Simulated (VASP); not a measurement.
## VASP 6.6.1, PBE single-point calculation, PNO (strained database structure)

INCAR

```
ISIF = 2
ENCUT = 520
NELM = 120
LASPH = .TRUE.
LREAL = .FALSE.
LCHARG = .TRUE.
GGA = PE
LWAVE = .FALSE.
EDIFF = 1E-7
SIGMA = 0.02
NSW = 0
NBANDS = 25
IBRION = -1
ISMEAR = -1
LELF = .TRUE.
PREC = Accurate
```

KPOINTS

```
KPOINTS created by Atomic Simulation Environment
0
Gamma
6 6 8
0 0 0
```

KPOINTS_OPT

```
special points
9
Reciprocal
0.0000000000 0.0000000000 0.0000000000 1
0.0000000000 0.0000000000 -0.5000000000 1
-0.2818409196 0.2818409196 -0.5000000000 1
0.2818409196 0.7181590804 -0.5000000000 1
0.5000000000 0.5000000000 -0.5000000000 1
-0.5000000000 0.5000000000 0.0000000000 1
0.0000000000 0.5000000000 -0.5000000000 1
0.0000000000 0.5000000000 0.0000000000 1
-0.0500000000 0.0500000000 0.0000000000 1
```

POSCAR

```
P  N  O
 1.0000000000000000
     3.1401750700000002   -3.1482683932000000    0.0038879053000000
     3.1401750700000002    3.1482683932000000    0.0038879053000000
    -2.8970991333999998    0.0000000000000000    3.3462612339000000
 P   N   O
   2   2   2
Cartesian
  2.3221436339823356 -2.2653883746827530  0.0031580228455925
  0.8735940672823354  2.2653883746827530  1.6762886397955927
  2.7071965344127529 -1.0252420371260011  0.8497741700328135
  1.2586469677127523  1.0252420371260011  2.5229047869828136
  0.7090421407049132 -2.6771206507915610  2.5040207805965946
  2.1575917074049129  2.6771206507915601  0.8308901636465940
```

VASP ran with the recommended PBE PAW datasets (32 valence electrons in the cell).

Command

```
mpirun -np 1 vasp_std
```

OSZICAR

```
N       E                     dE             d eps       ncg     rms          rms(c)
DAV:   1     0.158238497224E+03    0.15824E+03   -0.16793E+04  4450   0.120E+03
DAV:   2    -0.410356099613E+02   -0.19927E+03   -0.19126E+03  5894   0.279E+02
DAV:   3    -0.503865174573E+02   -0.93509E+01   -0.92961E+01  6002   0.613E+01
DAV:   4    -0.504797513818E+02   -0.93234E-01   -0.93171E-01  5411   0.689E+00
DAV:   5    -0.504810515885E+02   -0.13002E-02   -0.12998E-02  5989   0.772E-01    0.283E+01
DAV:   6    -0.437731617509E+02    0.67079E+01   -0.16482E+01  5489   0.264E+01    0.141E+01
DAV:   7    -0.437749947695E+02   -0.18330E-02   -0.17648E+00  6036   0.799E+00    0.456E+00
DAV:   8    -0.437507142040E+02    0.24281E-01   -0.91418E-02  5304   0.204E+00    0.172E+00
DAV:   9    -0.437490369324E+02    0.16773E-02   -0.17319E-02  5875   0.112E+00    0.228E-01
DAV:  10    -0.437495616316E+02   -0.52470E-03   -0.19366E-03  5564   0.322E-01    0.154E-01
DAV:  11    -0.437497330395E+02   -0.17141E-03   -0.30078E-04  5772   0.146E-01    0.449E-02
DAV:  12    -0.437497529129E+02   -0.19873E-04   -0.47367E-05  5842   0.611E-02    0.161E-02
DAV:  13    -0.437497583626E+02   -0.54497E-05   -0.11213E-05  5444   0.232E-02    0.772E-03
DAV:  14    -0.437497582526E+02    0.10999E-06   -0.63129E-07  5682   0.672E-03    0.233E-03
DAV:  15    -0.437497583279E+02   -0.75221E-07   -0.16846E-07  4234   0.288E-03
   1 F= -.43749758E+02 E0= -.43749758E+02  d E =-.106524E-11
       N       E                     dE             ncg
DAV:   1     0.558565155196E+04   -0.67316E+04      450
DAV:   2     0.384958087751E+04   -0.17361E+04      577
DAV:   3     0.376566844512E+04   -0.83912E+02      603
DAV:   4     0.376474244438E+04   -0.92600E+00      547
DAV:   5     0.376472755718E+04   -0.14887E-01      610
DAV:   6     0.376472718201E+04   -0.37517E-03      540
DAV:   7     0.376472717017E+04   -0.11840E-04      609
DAV:   8     0.376472716974E+04   -0.42766E-06      532
DAV:   9     0.376472716973E+04   -0.15018E-07      474
```

From OUTCAR

```
k-points           NKPTS =     89   k-points in BZ     NKDIM =     89   number of bands    NBANDS=     25

   NELECT =      32.0000    total number of electrons

   dimension x,y,z NGX =    36 NGY =   36 NGZ =   36
   dimension x,y,z NGXF=    72 NGYF=   72 NGZF=   72

  energy-cutoff  :      520.00
  volume of cell :       66.23
      direct lattice vectors                 reciprocal lattice vectors
     3.140175070 -3.148268393  0.003887905     0.159056294 -0.158817463  0.137706479
     3.140175070  3.148268393  0.003887905     0.159056294  0.158817463  0.137706479
    -2.897099133  0.000000000  3.346261234    -0.000369604  0.000000000  0.298520991

 k-points in reciprocal lattice and weights: KPOINTS created by Atomic Simulation Env
   0.00000000  0.00000000  0.00000000       0.003
   0.16666667 -0.00000000  0.00000000       0.014
   0.33333333  0.00000000  0.00000000       0.014
   0.50000000  0.00000000  0.00000000       0.007
   0.16666667  0.16666667  0.00000000       0.007
   0.33333333  0.16666667  0.00000000       0.014
   0.50000000  0.16666667  0.00000000       0.014
  -0.33333333  0.16666667 -0.00000000       0.014
   ...

 E-fermi :   4.2246

 k-point     1 :       0.0000    0.0000    0.0000
  band No.  band energies     occupation
      1     -19.0387      2.00000
      2     -16.2924      2.00000
      3     -12.8681      2.00000
      4     -11.0080      2.00000
      5      -9.6344      2.00000
      6      -5.1100      2.00000
      7      -4.7739      2.00000
      8      -3.8488      2.00000
      9      -1.4173      2.00000
     10      -0.3172      2.00000
     11      -0.0394      2.00000
     12       0.8645      2.00000
     13       1.9939      2.00000
     14       2.0094      2.00000
     15       2.8342      2.00000
     16       2.8836      2.00000
     17       8.8136      0.00000
     18       9.7281      0.00000
     19      12.8620      0.00000
     20      13.2252      0.00000
     21      13.5472      0.00000
     22      14.1149      0.00000
     23      14.5127      0.00000
     24      14.5269      0.00000
     25      16.2624      0.00000

 k-point     2 :       0.1667   -0.0000    0.0000
  band No.  band energies     occupation
      1     -18.9834      2.00000
      2     -16.3071      2.00000
      3     -12.9555      2.00000
      4     -11.5106      2.00000
      5      -9.0302      2.00000
      6      -5.0570      2.00000
      7      -4.7212      2.00000
      8      -3.7871      2.00000
      9      -1.4292      2.00000
     10      -0.3046      2.00000
     11       0.0609      2.00000
     12       0.6143      2.00000
     13       1.8583      2.00000
     14       2.0126      2.00000
     15       2.7181      2.00000
     16       2.9468      2.00000
     17       9.1600      0.00000
     18      10.1767      0.00000
     19      12.0204      0.00000
     20      12.7780      0.00000
     21      13.2699      0.00000
     22      14.1549      0.00000
     23      15.0056      0.00000
     24      15.1198      0.00000
     25      16.1476      0.00000

 k-point     3 :       0.3333    0.0000    0.0000
  band No.  band energies     occupation
      1     -18.8659      2.00000
      2     -16.3379      2.00000
      3     -13.1936      2.00000
      4     -12.0193      2.00000
      5      -8.2677      2.00000
      6      -4.9901      2.00000
      7      -4.4568      2.00000
      8      -3.6926      2.00000
      9      -1.4393      2.00000
     10      -0.5523      2.00000
     11      -0.0056      2.00000
     12       0.4714      2.00000
     13       1.7059      2.00000
     14       2.0697      2.00000
     15       2.5557      2.00000
     16       3.0112      2.00000
     17       9.9453      0.00000
     18      10.8395      0.00000
     19      11.2728      0.00000
     20      12.2812      0.00000
     21      12.8668      0.00000
     22      14.3624      0.00000
     23      14.7978      0.00000
     24      15.3117      0.00000
     25      15.8232      0.00000

 k-point     4 :       0.5000    0.0000    0.0000
  band No.  band energies     occupation
      1     -18.8030      2.00000
      2     -16.3543      2.00000
      3     -13.3432      2.00000
      4     -12.1686      2.00000
      5      -7.9718      2.00000
      6      -4.9664      2.00000
      7      -4.1878      2.00000
      8      -3.6934      2.00000
      9      -1.5444      2.00000
     10      -0.7883      2.00000
     11      -0.0244      2.00000
     12       0.5010      2.00000
     13       1.6716      2.00000
     14       2.1286      2.00000
     15       2.4980      2.00000
     16       3.0017      2.00000
     17      10.3536      0.00000
     18      11.0405      0.00000
     19      11.2831      0.00000
     20      11.7457      0.00000
     21      13.2727      0.00000
     22      14.0706      0.00000
     23      14.3787      0.00000
     24      15.5859      0.00000
     25      15.8474      0.00000

 k-point     5 :       0.1667    0.1667    0.0000
  band No.  band energies     occupation
      1     -18.9192      2.00000
      2     -16.3221      2.00000
      3     -12.6533      2.00000
      4     -12.4302      2.00000
      5      -8.3722      2.00000
      6      -5.0834      2.00000
      7      -4.2548      2.00000
      8      -4.0110      2.00000
      9      -1.2833      2.00000
     10      -0.3137      2.00000
     11      -0.1993      2.00000
     12       0.3734      2.00000
     13       1.9478      2.00000
     14       2.0872      2.00000
     15       2.6963      2.00000
     16       2.7663      2.00000
     17       9.6048      0.00000
     18      10.4071      0.00000
     19      11.6734      0.00000
     20      12.2912      0.00000
     21      13.0532      0.00000
     22      14.0141      0.00000
     23      15.2949      0.00000
     24      15.3195      0.00000
     25      16.1806      0.00000

 k-point     6 :       0.3333    0.1667    0.0000
  band No.  band energies     occupation
      1     -18.8053      2.00000
      2     -16.3536      2.00000
      3     -13.2435      2.00000
      4     -12.3153      2.00000
      5      -7.8308      2.00000
      6      -5.0877      2.00000
      7      -4.2075      2.00000
      8      -3.7656      2.00000
      9      -1.2690      2.00000
     10      -0.8399      2.00000
     11      -0.2261      2.00000
     12       0.4726      2.00000
     13       1.8628      2.00000
     14       2.0906      2.00000
     15       2.6755      2.00000
     16       2.8914      2.00000
     17      10.1162      0.00000
     18      10.6311      0.00000
     19      11.5612      0.00000
     20      11.8982      0.00000
     21      13.0050      0.00000
     22      14.1790      0.00000
     23      14.8384      0.00000
     24      15.4302      0.00000
     25      15.7439      0.00000

 k-point     7 :       0.5000    0.1667    0.0000
  band No.  band energies     occupation
      1     -18.7564      2.00000
      2     -16.3700      2.00000
      3     -13.6403      2.00000
      4     -11.9271      2.00000
      5      -7.7966      2.00000
      6      -5.1740      2.00000
      7      -4.4709      2.00000
      8      -3.3381      2.00000
      9      -1.5686      2.00000
     10      -0.8358      2.00000
     11      -0.0274      2.00000
     12       0.5060      2.00000
     13       1.7193      2.00000
     14       1.8963      2.00000
     15       2.7928      2.00000
     16       3.1164      2.00000
     17      10.3677      0.00000
     18      10.8474      0.00000
     19      11.1519      0.00000
     20      11.9996      0.00000
     21      13.4398      0.00000
     22      13.8615      0.00000
     23      14.5819      0.00000
     24      15.1597      0.00000
     25      15.8875      0.00000

 k-point     8 :      -0.3333    0.1667   -0.0000
  band No.  band energies     occupation
      1     -18.8287      2.00000
      2     -16.3531      2.00000
      3     -13.6042      2.00000
      4     -11.4559      2.00000
      5      -8.3536      2.00000
      6      -5.2572      2.00000
      7      -4.7170      2.00000
      8      -3.2500      2.00000
      9      -1.6919      2.00000
     10      -0.3416      2.00000
     11       0.1017      2.00000
     12       0.4609      2.00000
     13       1.5453      2.00000
     14       1.7639      2.00000
     15       2.9356      2.00000
     16       3.2219      2.00000
     17       9.7018      0.00000
     18      10.9343      0.00000
     19      11.6619      0.00000
     20      12.5208      0.00000
     21      12.8702      0.00000
     22      13.7527      0.00000
     23      14.7895      0.00000
     24      15.2559      0.00000
     25      15.8795      0.00000

 ...

  Total        5.8138746      5.9910575      7.1531112      0.0000000      0.0000000      0.0268688
  in kB      140.6356768    144.9216728    173.0313626      0.0000000      0.0000000      0.6499473
  external PRESSURE =     152.8629041 kB  Pullay stress =       0.0000000 kB

 POSITION                                       TOTAL-FORCE (eV/Angst)
 -----------------------------------------------------------------------------------
      2.32214     -2.26539      0.00316        -0.064276      0.135006     -0.001367
      0.87359      2.26539      1.67629        -0.064276     -0.135006     -0.001367
      2.70720     -1.02524      0.84977        -0.199523      0.248450     -0.002649
      1.25865      1.02524      2.52290        -0.199523     -0.248450     -0.002649
      0.70904     -2.67712      2.50402         0.263799      0.230535      0.004016
      2.15759      2.67712      0.83089         0.263799     -0.230535      0.004016
 -----------------------------------------------------------------------------------
    total drift:                                0.000189      0.000000     -0.000157

  FREE ENERGIE OF THE ION-ELECTRON SYSTEM (eV)
  ---------------------------------------------------
  free  energy   TOTEN  =       -43.7497583279 eV

  energy  without entropy=      -43.7497583279  energy(sigma->0) =      -43.74975833
```

The gap between bands v and c is 5.05 eV, the least direct gap is 5.92 eV and the pressure is 15.3 GPa. The largest force is 0.35 eV/Å.

Band v is the last that the valence electrons fill when counted band by band, and c is the next.

The run took about 2.1 min on one core of a shared host (Intel Xeon Platinum 8488C) and held 0.34 GiB at most.
